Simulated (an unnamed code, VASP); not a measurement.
# Hf (Hafnium) in two plane-wave programs, part 2 of 2

Wanted: the spread between two codes on one cell, functional and k mesh. The structure shown comes from an earlier run, which isn't shown and may have moved the atoms alone.

VASP 6.6.1 and the unnamed code.

So far: Starting point; the unnamed code: elastic constants, PBE.

### 3. VASP: elastic constants, PBE

Level of this step: PBE; plane waves and PAW (Hf_pv) (VASP).

The same cell, functional, mesh and smearing now go to VASP, with its own data sets.

Lines of VASP's logs that name or quote its potential files are left out.

INCAR reads:

```
SYSTEM = Hf
PREC = Accurate
ENCUT = 500
EDIFF = 1E-08
NELM = 120
ISMEAR = 1
SIGMA = 0.25
LREAL = .FALSE.
ALGO = Normal
GGA = PE
NBANDS = 16
LASPH = .TRUE.
LORBIT = 11
LWAVE = .FALSE.
LCHARG = .FALSE.
ISIF = 3
IBRION = 6
NFREE = 2
POTIM = 0.015
NSW = 1
GGA_COMPAT = .FALSE.
KPAR = 2
```

POSCAR reads:

```
Hf
1.0
    3.2050830639      0.0000000000      0.0000000000
   -1.6025415319      2.7756833546      0.0000000000
    0.0000000000      0.0000000000      5.0661742164
Hf
2
Direct
    0.3333333333      0.6666666667      0.2500000000
    0.6666666667      0.3333333333      0.7500000000
```

KPOINTS reads:

```
Automatic mesh
0
Gamma
21 21 10
0 0 0
```

Potentials, in the order of the species: Hf_pv (PBE family, release 64).

Run with:

```
$ mpirun -np 2 vasp_std
```

Numbers of over 12 decimals in the logs are rounded to 6 here.

What it wrote:

```text
[banner, memory and clock lines left out]
running    2 mpi-ranks, on    1 nodes
 distrk:  each k-point on    1 cores,    2 groups
 distr:  one band on    1 cores,    1 groups

 POSCAR found type information on POSCAR Hf
 POSCAR found :  1 types and       2 ions
 LDA part: xc-table for (Slater+PW92), standard interpolation
 POSCAR, INCAR and KPOINTS ok, starting setup
 FFT: planning ... GRIDC
 FFT: planning ... GRID_SOFT
 FFT: planning ... GRID
 WAVECAR not read
 entering main loop
       N       E                     dE             d eps       ncg     rms          rms(c)
DAV:   1     0.466002840110E+02    0.46600E+02   -0.11258E+04  9264   0.115E+03
DAV:   2    -0.189820021124E+02   -0.65582E+02   -0.64120E+02 12168   0.248E+02
DAV:   3    -0.205612497005E+02   -0.15792E+01   -0.15708E+01 12336   0.265E+01
DAV:   4    -0.205736332071E+02   -0.12384E-01   -0.12382E-01 11184   0.288E+00
DAV:   5    -0.205737986072E+02   -0.16540E-03   -0.16539E-03 12320   0.273E-01    0.649E+01
DAV:   6    -0.200423228499E+02    0.53148E+00   -0.50724E-01 11008   0.484E+00    0.384E+01
DAV:   7    -0.198582337386E+02    0.18409E+00   -0.85839E-01 11320   0.602E+00    0.186E+00
DAV:   8    -0.198477085544E+02    0.10525E-01   -0.55573E-02 10592   0.161E+00    0.317E-01
DAV:   9    -0.198478133964E+02   -0.10484E-03   -0.11392E-03 12888   0.251E-01    0.193E-01
DAV:  10    -0.198477990114E+02    0.14385E-04   -0.59173E-05 10864   0.541E-02    0.228E-01
DAV:  11    -0.198478026597E+02   -0.36483E-05   -0.62476E-06 12280   0.194E-02    0.101E-02
DAV:  12    -0.198478026923E+02   -0.32601E-07   -0.43172E-07 11720   0.445E-03    0.317E-03
DAV:  13    -0.198478026550E+02    0.37321E-07   -0.10788E-08  9256   0.903E-04    0.216E-03
DAV:  14    -0.198478026012E+02    0.53768E-07   -0.11697E-09  6776   0.295E-04    0.271E-04
DAV:  15    -0.198478026002E+02    0.10152E-08   -0.19500E-10  6424   0.112E-04
   1 F= -.19847803E+02 E0= -.19850109E+02  d E =0.692030E-02
[... from here on, the cycles between the ionic steps are left out ...]
   2 F= -.19840130E+02 E0= -.19842468E+02  d E =0.701433E-02
   3 F= -.19843276E+02 E0= -.19845473E+02  d E =0.659077E-02
   9 F= -.19845678E+02 E0= -.19847956E+02  d E =0.683405E-02
  10 F= -.19846118E+02 E0= -.19848393E+02  d E =0.682532E-02
  11 F= -.19846118E+02 E0= -.19848393E+02  d E =0.682532E-02
  12 F= -.19846114E+02 E0= -.19848389E+02  d E =0.682580E-02
  13 F= -.19846114E+02 E0= -.19848389E+02  d E =0.682578E-02
  14 F= -.19847556E+02 E0= -.19849853E+02  d E =0.688919E-02
  15 F= -.19847556E+02 E0= -.19849853E+02  d E =0.688918E-02
  16 F= -.19847468E+02 E0= -.19849791E+02  d E =0.696976E-02
 Finite differences progress:
  Degree of freedom:   8/  8
  Displacement:        1/  2
  Total:              15/ 16
 bond charge predicted
       N       E                     dE             d eps       ncg     rms          rms(c)
DAV:   1    -0.198368667190E+02    0.10601E-01   -0.25056E+00 13952   0.130E+01    0.793E-01
DAV:   2    -0.198474891214E+02   -0.10622E-01   -0.12081E-01 15848   0.258E+00    0.218E-01
DAV:   3    -0.198474924339E+02   -0.33124E-05   -0.11539E-03 19208   0.267E-01    0.803E-02
DAV:   4    -0.198474721469E+02    0.20287E-04   -0.98491E-05 16080   0.814E-02    0.310E-02
DAV:   5    -0.198474681365E+02    0.40103E-05   -0.16001E-05 17200   0.335E-02    0.642E-03
DAV:   6    -0.198474679570E+02    0.17953E-06   -0.10127E-06 18328   0.758E-03    0.266E-03
DAV:   7    -0.198474677947E+02    0.16230E-06   -0.34108E-07 16600   0.494E-03    0.743E-04
DAV:   8    -0.198474677918E+02    0.28881E-08   -0.22006E-08 14552   0.121E-03
  17 F= -.19847468E+02 E0= -.19849791E+02  d E =0.696977E-02
 Finite differences progress:
  Degree of freedom:   8/  8
  Displacement:        2/  2
  Total:              16/ 16
```

Parts of OUTCAR (step 3):

```text
ion  position               nearest neighbor table
   1  0.333  0.667  0.250-   2 3.14   2 3.14   2 3.14   2 3.14   2 3.14   2 3.14
   2  0.667  0.333  0.750-   1 3.14   1 3.14   1 3.14   1 3.14   1 3.14   1 3.14

  LATTYP: Found a hexagonal cell.
 ALAT       =     3.2050830639
 C/A-ratio  =     1.5806686178

 Subroutine GETGRP returns: Found 24 space group operations
 (whereof 12 operations were pure point group operations)

The static configuration has the point symmetry D_3d.
 The point group associated with its full space group is D_6h.

 Found    288 irreducible k-points:

   k-points           NKPTS =    288   k-points in BZ     NKDIM =    288   number of bands    NBANDS=     16

   dimension x,y,z NGX =    24 NGY =   24 NGZ =   40
   dimension x,y,z NGXF=    48 NGYF=   48 NGZF=   80

   ENCUT  =  500.0 eV  36.75 Ry    6.06 a.u.   5.84  5.84  9.24*2*pi/ulx,y,z

   NELECT =      20.0000    total number of electrons

 k-points in reciprocal lattice and weights: Automatic mesh
   0.00000000  0.00000000  0.00000000       0.000
   0.04761905  0.00000000  0.00000000       0.001
   0.09523810  0.00000000  0.00000000       0.001
   0.14285714  0.00000000  0.00000000       0.001
   0.19047619  0.00000000  0.00000000       0.001
   0.23809524  0.00000000  0.00000000       0.001
   0.28571429 -0.00000000  0.00000000       0.001
   0.33333333  0.00000000  0.00000000       0.001
   0.38095238  0.00000000  0.00000000       0.001
[...]
0.33333333  0.28571429  0.50000000       0.003
   0.33333333  0.33333333  0.50000000       0.000

 average (electrostatic) potential at core
       1 -37.4659       2 -37.4659

 E-fermi :   4.8841

 k-point     1 :       0.0000    0.0000    0.0000
  band No.  band energies     occupation
    ...
      4     -25.3695      2.00000
      5     -25.3635      2.00000
      6     -25.3635      2.00000
      7      -2.4879      2.00000
      8       1.1844      2.00000
      9       5.4898     -0.00325
     10       6.0447     -0.00000
     11       6.0447     -0.00000
     12       6.3324     -0.00000
     13       6.8587     -0.00000
    ...

 k-point     2 :       0.0476    0.0000    0.0000
  band No.  band energies     occupation
    ...
      4     -25.3765      2.00000
      5     -25.3721      2.00000
      6     -25.3651      2.00000
      7      -2.4195      2.00000
      8       1.2524      2.00000
      9       5.3976     -0.01338
     10       5.8222     -0.00000
     11       6.1088     -0.00000
     12       6.5119     -0.00000
     13       6.7822     -0.00000
    ...

 k-point     3 :       0.0952    0.0000    0.0000
  band No.  band energies     occupation
    ...
      4     -25.4141      2.00000
      5     -25.3801      2.00000
      6     -25.3700      2.00000
      7      -2.2175      2.00000
      8       1.4499      2.00000
      9       5.1414     -0.05579
     10       5.4558     -0.00569
     11       6.3000     -0.00000
     12       6.5508     -0.00000
     13       6.7964     -0.00000
    ...

  Total       -0.1158083     -0.1158083     -0.1456097     -0.0000000      0.0000000      0.0000000
  in kB       -4.1168128     -4.1168128     -5.1762045     -0.0000000      0.0000000      0.0000000
  external PRESSURE =      -4.4699434 kB  Pullay stress =       0.0000000 kB

  energy-cutoff  :      500.00
  volume of cell :       45.07
      direct lattice vectors                 reciprocal lattice vectors
     3.205083064  0.000000000  0.000000000     0.312004394  0.180135821  0.000000000
    -1.602541532  2.775683355  0.000000000     0.000000000  0.360271642  0.000000000
     0.000000000  0.000000000  5.066174216     0.000000000  0.000000000  0.197387606

 POSITION                                       TOTAL-FORCE (eV/Angst)
 -----------------------------------------------------------------------------------
     -0.00000      1.85046      1.25154         0.000000     -0.000000      0.044800
      1.60254      0.92523      3.79963        -0.000000      0.000000     -0.044800
 -----------------------------------------------------------------------------------
    total drift:                               -0.000000      0.000000     -0.000908

  FREE ENERGIE OF THE ION-ELECTRON SYSTEM (eV)
  ---------------------------------------------------
  free  energy   TOTEN  =       -19.8474677918 eV

  energy  without entropy=      -19.8544375606  energy(sigma->0) =      -19.84979105

  SYMMETRIZED ELASTIC MODULI (kBar)
 Direction    XX          YY          ZZ          XY          YZ          ZX
 --------------------------------------------------------------------------------
 XX        1930.1259    589.6110    675.4944      0.0000      0.0000      0.0000
 YY         589.6110   1930.1259    675.4944      0.0000      0.0000      0.0000
 ZZ         675.4944    675.4944   1954.1356      0.0000     -0.0000      0.0000
 XY           0.0000      0.0000      0.0000    670.2575     -0.0000      0.0000
 YZ           0.0000      0.0000     -0.0000     -0.0000    532.5918      0.0000
 ZX           0.0000      0.0000      0.0000      0.0000      0.0000    532.5918
 --------------------------------------------------------------------------------

 Eigenvectors and eigenvalues of the dynamical matrix
 ----------------------------------------------------

   1 f  =    2.860151 THz    17.970857 2PiTHz   95.404357 cm-1    11.828627 meV
             X         Y         Z           dx          dy          dz
     -0.000000  1.850456  1.266544     0.000000    0.000000   -0.707107
      1.602542  0.925228  3.799631    -0.000000    0.000000    0.707107

   2 f  =    2.444838 THz    15.361370 2PiTHz   81.551019 cm-1    10.111033 meV
             X         Y         Z           dx          dy          dz
     -0.000000  1.850456  1.266544     0.379825    0.596434    0.000000
      1.602542  0.925228  3.799631    -0.379825   -0.596434    0.000000

   3 f  =    2.444838 THz    15.361370 2PiTHz   81.551019 cm-1    10.111033 meV
             X         Y         Z           dx          dy          dz
     -0.000000  1.850456  1.266544    -0.596434    0.379825   -0.000000
      1.602542  0.925228  3.799631     0.596434   -0.379825    0.000000

   4 f  =    0.000000 THz     0.000000 2PiTHz    0.000001 cm-1     0.000000 meV
             X         Y         Z           dx          dy          dz
     -0.000000  1.850456  1.266544     0.173189   -0.685570   -0.000000
      1.602542  0.925228  3.799631     0.173189   -0.685570    0.000000

   5 f  =    0.000000 THz     0.000000 2PiTHz    0.000000 cm-1     0.000000 meV
             X         Y         Z           dx          dy          dz
     -0.000000  1.850456  1.266544    -0.000000   -0.000000    0.707107
      1.602542  0.925228  3.799631     0.000000    0.000000    0.707107

   6 f/i=    0.000000 THz     0.000000 2PiTHz    0.000001 cm-1     0.000000 meV
             X         Y         Z           dx          dy          dz
     -0.000000  1.850456  1.266544    -0.685570   -0.173189    0.000000
      1.602542  0.925228  3.799631    -0.685570   -0.173189    0.000000

 ELASTIC MODULI CONTR FROM IONIC RELAXATION (kBar)
 Direction    XX          YY          ZZ          XY          YZ          ZX
 --------------------------------------------------------------------------------
 XX        -121.5504    121.5504     -0.0000     -0.0000      0.0000      0.0000
 YY         121.5504   -121.5504      0.0000     -0.0000      0.0000      0.0000
 ZZ          -0.0000      0.0000     -0.0000     -0.0000      0.0000      0.0000
 XY          -0.0000     -0.0000     -0.0000   -121.5504      0.0000      0.0000
 YZ           0.0000      0.0000      0.0000      0.0000      0.0000      0.0000
 ZX           0.0000      0.0000      0.0000      0.0000      0.0000     -0.0000
 --------------------------------------------------------------------------------

 TOTAL ELASTIC MODULI (kBar)
 Direction    XX          YY          ZZ          XY          YZ          ZX
 --------------------------------------------------------------------------------
 XX        1808.5755    711.1614    675.4944      0.0000      0.0000      0.0000
 YY         711.1614   1808.5755    675.4944      0.0000      0.0000      0.0000
 ZZ         675.4944    675.4944   1954.1356      0.0000     -0.0000      0.0000
 XY           0.0000      0.0000      0.0000    548.7071     -0.0000      0.0000
 YZ           0.0000      0.0000     -0.0000     -0.0000    532.5918      0.0000
 ZX           0.0000      0.0000      0.0000      0.0000      0.0000    532.5918
 --------------------------------------------------------------------------------

 total charge
# of ion       s       p       d       tot
------------------------------------------
    1        0.392   6.385   1.536   8.313
    2        0.392   6.385   1.536   8.313
--------------------------------------------------
tot          0.783  12.771   3.072  16.627

[... 3 further parts left out ...]
```

CONTCAR:

```
Hf
   1.00000000000000
     3.2050830639000001    0.0000000000000000    0.0000000000000000
    -1.6025415319000000    2.7756833545999999    0.0000000000000000
     0.0000000000000000    0.0000000000000000    5.0661742164000003
  Hf
     2
Direct
     0.3333333332999969    0.6666666667000030    0.2470391859104564
     0.6666666667000030    0.3333333332999970    0.7500000000000000
```

The last energy, forces, stress and levels in OUTCAR belong to the last displaced cell, not to the cell of POSCAR.

Levels, forces or a CONTCAR printed for this step are those of its last displaced cell, not of the structure at rest.

### 4. Comparison

Known differences besides the potentials themselves: the data sets hold 52 valence electrons in the unnamed code (on its default PAW (the set named soft_2) files) and 20 in VASP; the cutoff is 420 eV in the unnamed code and 500 eV in VASP; VASP takes each elastic constant from one size of strain, the unnamed code from those that its log lists. Total energies have different zeros and are not compared.

Both answers:

| quantity | unnamed code | VASP | difference |
| --- | --- | --- | --- |
| C11 (GPa) | 179.9 | 180.9 | -0.52 % |
| C22 (GPa) | 179.9 | 180.9 | -0.52 % |
| C33 (GPa) | 195.2 | 195.4 | -0.10 % |
| C12 (GPa) | 70.8 | 71.1 | -0.46 % |
| C13 (GPa) | 67.1 | 67.5 | -0.65 % |
| C23 (GPa) | 67.1 | 67.5 | -0.65 % |
| C44 (GPa) | 53.3 | 53.3 | +0.02 % |
| C55 (GPa) | 53.3 | 53.3 | +0.02 % |
| C66 (GPa) | 54.6 | 54.9 | -0.56 % |

### 5. Outcome

```yaml
difference_in_c13_elastic_constants_pbe: -0.65 %
```

What this shows: The difference in C13 is -0.65 % (elastic constants, PBE), within the 5 % picked in this series as the mark of a large difference. The data sets hold unlike numbers of valence electrons (52 in the unnamed code and 20 in VASP), so part of the differences may come from the potentials. Such differences can come from data sets, numerical settings and the points named under the comparisons, not from the functional's error against experiment.

[Lines on the potential files, build, host, timing and source positions are cut from VASP's logs without a mark.]

[Logs are printed without paths, hosts, clocks, repeated set-up lines and the standing remarks that a program may print on its own settings, such as how far it seeks lower states.]

[Hosts, paths, dates, database ids (printed as entryN), source tags and the programs' standing remarks are cut or masked in the printed files.]

[VASP runs that did not converge can be left out without a line of their own.]
